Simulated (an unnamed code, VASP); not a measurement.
# GaGeTeSe in two plane-wave programs, part 2 of 2

Wanted: the spread between two codes on one cell, functional and k mesh. Of the first pair: The structure shown is the start of the unnamed-code relaxation below; VASP solves that cell, so the two are compared at the walk's first step.

VASP 6.6.1 and the unnamed code.

So far: Set-up; the unnamed code: relaxation, PBE; VASP: single point, PBE, start cell, pair 1.

## (3) VASP: single point, PBE, start cell, pair 1 (continued)

Level of this step: PBE; plane waves and PAW (Te, Se, Ge_d, Ga_d) (VASP).

Numbers of over 12 decimals in the logs are rounded to 6 here.

From OUTCAR (step 3):

```text
ion  position               nearest neighbor table
   1  0.000  0.000  0.239-   4 2.66   4 2.66   4 2.66
   2  0.000  0.000  0.387-   3 2.68   3 2.68   3 2.68
   3  0.667  0.667  0.350-   4 2.55   2 2.68   2 2.68   2 2.68
   4  0.667  0.667  0.275-   3 2.55   1 2.66   1 2.66   1 2.66

  LATTYP: Found a hexagonal cell.
 ALAT       =     4.0897182751
 C/A-ratio  =     8.2843075539

 Subroutine GETGRP returns: Found  6 space group operations
 (whereof  6 operations were pure point group operations)

The static configuration has the point symmetry C_3v.

 Found     10 irreducible k-points:

   k-points           NKPTS =     10   k-points in BZ     NKDIM =     10   number of bands    NBANDS=     25

   dimension x,y,z NGX =    28 NGY =   28 NGZ =  224
   dimension x,y,z NGXF=    56 NGYF=   56 NGZF=  448

   ENCUT  =  410.0 eV  30.13 Ry    5.49 a.u.   6.75  6.75 55.94*2*pi/ulx,y,z

   NELECT =      39.0000    total number of electrons

 k-points in reciprocal lattice and weights: Automatic mesh
   0.00000000  0.00000000  0.00000000       0.016
   0.12500000  0.00000000  0.00000000       0.094
   0.25000000  0.00000000  0.00000000       0.094
   0.37500000  0.00000000  0.00000000       0.094
   0.50000000  0.00000000  0.00000000       0.047
   0.25000000  0.12500000  0.00000000       0.094
   0.37500000  0.12500000  0.00000000       0.188
   0.50000000  0.12500000  0.00000000       0.188
   0.50000000  0.25000000  0.00000000       0.094
  -0.37500000  0.25000000  0.00000000       0.094

 dipolmoment           0.000000      0.000000      0.044363 electrons x Angstroem

 average (electrostatic) potential at core
       1 -97.4103       2 -61.3037       3 -82.2914       4 -73.4977

 E-fermi :  -2.2349

 k-point     1 :       0.0000    0.0000    0.0000
  band No.  band energies     occupation
    ...
     16      -4.6399      2.00000
     17      -4.1035      2.00000
     18      -3.9442      2.00000
     19      -3.9442      2.00000
     20      -3.1089      2.00000
     21      -1.6698      0.00002
     22      -0.6755      0.00000
     23      -0.6755      0.00000
     24       0.9728      0.00000
     25       0.9730      0.00000

 k-point     2 :       0.1250    0.0000    0.0000
  band No.  band energies     occupation
    ...
     16      -4.9592      2.00000
     17      -4.8309      2.00000
     18      -4.1976      2.00000
     19      -4.0725      2.00000
     20      -2.4677      1.98118
     21      -1.1915      0.00000
     22      -0.6518      0.00000
     23      -0.4501      0.00000
     24       0.7434      0.00000
     25       1.3979      0.00000

 k-point     3 :       0.2500    0.0000    0.0000
  band No.  band energies     occupation
    ...
     16      -5.5776      2.00000
     17      -5.2191      2.00000
     18      -4.6843      2.00000
     19      -4.3694      2.00000
     20      -2.2731      1.36439
     21      -1.5843      0.00000
     22      -0.1684      0.00000
     23      -0.0952      0.00000
     24       0.8350      0.00000
     25       1.8114      0.00000

  Total       -0.2815096     -0.2815095      0.2205082      0.0000000     -0.0000000     -0.0000000
  in kB       -0.9190448     -0.9190445      0.7198934      0.0000001     -0.0000000     -0.0000000
  external PRESSURE =      -0.3727319 kB  Pullay stress =       0.0000000 kB

  energy-cutoff  :      410.00
  volume of cell :      490.76
      direct lattice vectors                 reciprocal lattice vectors
     4.089719000  0.000000000  0.000000000     0.244515577 -0.141171121  0.000000000
     2.044859000  3.541800000  0.000000000     0.000000000  0.282342312  0.000000000
     0.000000000  0.000000000 33.880484000     0.000000000  0.000000000  0.029515517

 POSITION                                       TOTAL-FORCE (eV/Angst)
 -----------------------------------------------------------------------------------
      0.00000      0.00000      8.08136        -0.000000      0.000000     -0.574585
      0.00000      0.00000     13.12160        -0.000000      0.000000     -1.092268
      4.08972      2.36120     11.85034         0.000000      0.000000      1.492022
      4.08972      2.36120      9.30205        -0.000000      0.000000      0.174830
 -----------------------------------------------------------------------------------
    total drift:                               -0.000370      0.000015      0.001062

  FREE ENERGIE OF THE ION-ELECTRON SYSTEM (eV)
  ---------------------------------------------------
  free  energy   TOTEN  =       -14.4651872089 eV

  energy  without entropy=      -14.4506247178  energy(sigma->0) =      -14.45790596

 vacuum level on the upper side and lower side of the slab         2.329         1.775

 total charge
# of ion       s       p       d       tot
------------------------------------------
    1        1.378   2.002   0.032   3.412
    2        1.496   2.204   0.024   3.724
    3        1.265   0.876  10.006  12.148
    4        0.951   0.693   9.971  11.615
--------------------------------------------------
tot          5.090   5.775  20.033  30.898

[... 3 further parts left out ...]
```

## (4) Side by side

Known differences besides the potentials themselves: the unnamed code cuts the interaction across the vacuum, VASP repeats the sheet with a dipole correction (LDIPOL); the data sets hold 59 valence electrons in the unnamed code (on its default PAW (the set named soft_2) files) and 39 in VASP; the cutoff is 420 eV in the unnamed code and 410 eV in VASP. Total energies have different zeros and are not compared.

Forces (eV/Å; atoms numbered as in POSCAR):

```csv
atom,"unnamed code x, y, z","VASP x, y, z"
Te1,"0.000, 0.000, -0.552","0.000, 0.000, -0.575"
Se2,"0.000, 0.000, -1.099","0.000, 0.000, -1.092"
Ge3,"0.000, 0.000, 1.491","0.000, 0.000, 1.492"
Ga4,"0.000, 0.000, 0.159","0.000, 0.000, 0.175"
```

The forces differ by 8.2 meV/Å r.m.s., which is 1.5 % of the r.m.s. force of 0.561 eV/Å (both taken over all components). Where the cell holds vacuum, a pressure given here is an average over it and none of the material.

## (5) the unnamed code: relaxation, PBE

This run makes the geometry at which the two programs are then compared.

The structure compared here is the end of the unnamed-code relaxation.

This is the run of step 2 again, met here at its other cell.

## (6) VASP: single point, PBE, relaxed cell, pair 2

The same cell, functional, mesh and smearing now go to VASP, with its own data sets.

INCAR

```
SYSTEM = GaGeTeSe
PREC = Accurate
ENCUT = 410
EDIFF = 1E-06
NELM = 120
ISMEAR = -1
SIGMA = 0.05
LREAL = .FALSE.
ALGO = Normal
GGA = PE
NBANDS = 25
LORBIT = 11
LWAVE = .FALSE.
LCHARG = .FALSE.
ISIF = 2
LDIPOL = .TRUE.
IDIPOL = 3
DIPOL = 0.5 0.5 0.313
LVHAR = .TRUE.
LASPH = .TRUE.
GGA_COMPAT = .FALSE.
NELMDL = -8
```

POSCAR

```
GaGeTeSe
1.0
    4.1788477830      0.0000000029      0.0000000000
    2.0894238890      3.6189883401      0.0000000000
    0.0000000000      0.0000000000     33.8804842831
Te Se Ge Ga
1 1 1 1
Direct
    0.0000000000      0.0000000000      0.2407370630
    0.0000000000      0.0000000000      0.3786487662
    0.6666666667      0.6666666667      0.3528872678
    0.6666666667      0.6666666667      0.2778669806
```

KPOINTS

```
Automatic mesh
0
Gamma
8 8 1
0 0 0
```

The projector-augmented-wave data sets are Te, Se, Ge_d and Ga_d (PBE family, release 64).

Command:

```bash
mpirun -np 1 vasp_std
```

Log:

```text
[... set-up lines as in an earlier step ...]
 entering main loop
       N       E                     dE             d eps       ncg     rms          rms(c)
DAV:   1     0.237242344650E+03    0.23724E+03   -0.14858E+04   580   0.113E+03
DAV:   2     0.163110257509E+02   -0.22093E+03   -0.21764E+03   626   0.249E+02
DAV:   3    -0.136990730643E+02   -0.30010E+02   -0.29816E+02   742   0.104E+02
DAV:   4    -0.147792221447E+02   -0.10801E+01   -0.10749E+01   622   0.240E+01
[...]
DAV:  22    -0.146794254175E+02   -0.30219E-05   -0.25546E-08   446   0.109E-03    0.153E-04
DAV:  23    -0.146794287045E+02   -0.32870E-05   -0.68645E-08   408   0.843E-04    0.136E-04
DAV:  24    -0.146794292224E+02   -0.51794E-06   -0.57534E-09   371   0.512E-04
   1 F= -.14679429E+02 E0= -.14670801E+02  d E =-.172566E-01
```

Hardware: 1 MPI rank of Intel Xeon Platinum 8375C at 2.90GHz (Ice Lake), shared host.

From OUTCAR (step 6):

```text
  Total       -0.0567912     -0.0567912     -0.0719585     -0.0000000      0.0000000     -0.0000000
  in kB       -0.1775818     -0.1775818     -0.2250087     -0.0000000      0.0000000     -0.0000000
  external PRESSURE =      -0.1933908 kB  Pullay stress =       0.0000000 kB

 POSITION                                       TOTAL-FORCE (eV/Angst)
 -----------------------------------------------------------------------------------
      0.00000      0.00000      8.15629        -0.000000     -0.000000     -0.020363
      0.00000      0.00000     12.82880        -0.000000     -0.000000      0.006188
      4.17885      2.41266     11.95599        -0.000000     -0.000000     -0.000236
      4.17885      2.41266      9.41427         0.000000      0.000000      0.014411
 -----------------------------------------------------------------------------------
    total drift:                                0.000006      0.000003     -0.000625

  FREE ENERGIE OF THE ION-ELECTRON SYSTEM (eV)
  ---------------------------------------------------
  free  energy   TOTEN  =       -14.6794292224 eV

  energy  without entropy=      -14.6621725858  energy(sigma->0) =      -14.67080090

[... 1 part as in an earlier step ...]

[... 2 further parts left out ...]
[key lines of the parts left out:]
E-fermi :  -2.5346
```

## (7) Differences

What differs besides the data sets and the points named for the pairs above, as far as they apply: the data sets hold 59 valence electrons in the unnamed code (on its default PAW (the set named soft_2) files) and 39 in VASP. Total energies have different zeros and are not compared.

The largest component of a force difference here is 20 meV/Å. Where the cell holds vacuum, a pressure given here is an average over it and none of the material.

## (8) Outcome

| Property | Result |
| --- | --- |
| r.m.s. force difference (single point, PBE, start cell, pair 1) | 1.5 % of the r.m.s. force |
| r.m.s. force difference (single point, PBE, relaxed cell, pair 2) | 7.2 meV/Å |

**Reading.** The r.m.s. force difference is 7.2 meV/Å (single point, PBE, relaxed cell, pair 2), within the 12 meV/Å picked in this series as the mark of a large difference. The data sets hold unlike numbers of valence electrons (59 in the unnamed code and 39 in VASP), so part of the differences may come from the potentials. How closely two codes agree says nothing of how well the functional describes the real material.

[Lines on the potential files, build, host, timing and source positions are cut from VASP's logs without a mark.]

[Logs are printed without paths, hosts, clocks, repeated set-up lines and the standing remarks that a program may print on its own settings, such as how far it seeks lower states.]

[Hosts, paths, dates, database ids (printed as entryN), source tags and the programs' standing remarks are cut or masked in the printed files.]

[VASP runs that did not converge can be left out without a line of their own.]
